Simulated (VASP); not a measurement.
All values below come from PBEsol GGA, VASP's PBE PAW potentials (set 64) (plane waves; VASP 6.6.1). For the first row: Run with 520 eV cut-off, 8×8×8 Γ-centred mesh, Gaussian smearing of 0.050 eV, potentials Zn Te.

| system | energy (eV/atom) |
|---|---|
| ZnTe (zinc blende) | -2.9579 |
| Zn (hcp) | -1.5921 |
| Te (trig) | -3.5270 |

The references are the elements' solids at the same level; no temperature or zero-point terms are added. Spin-orbit coupling is left out.

Problem. What is the formation energy per atom of ZnTe?

Solution. The references average (1×(-1.5921) + 1×(-3.5270))/2 = -2.5596 eV, so the formation energy is -2.9579 − (-2.5596) = -0.398 eV/atom. Measured: -0.610 eV/atom at 298 K (as given by Yubo Zhang et al., npj Computational Materials (2018), doi:10.1038/s41524-018-0065-z).
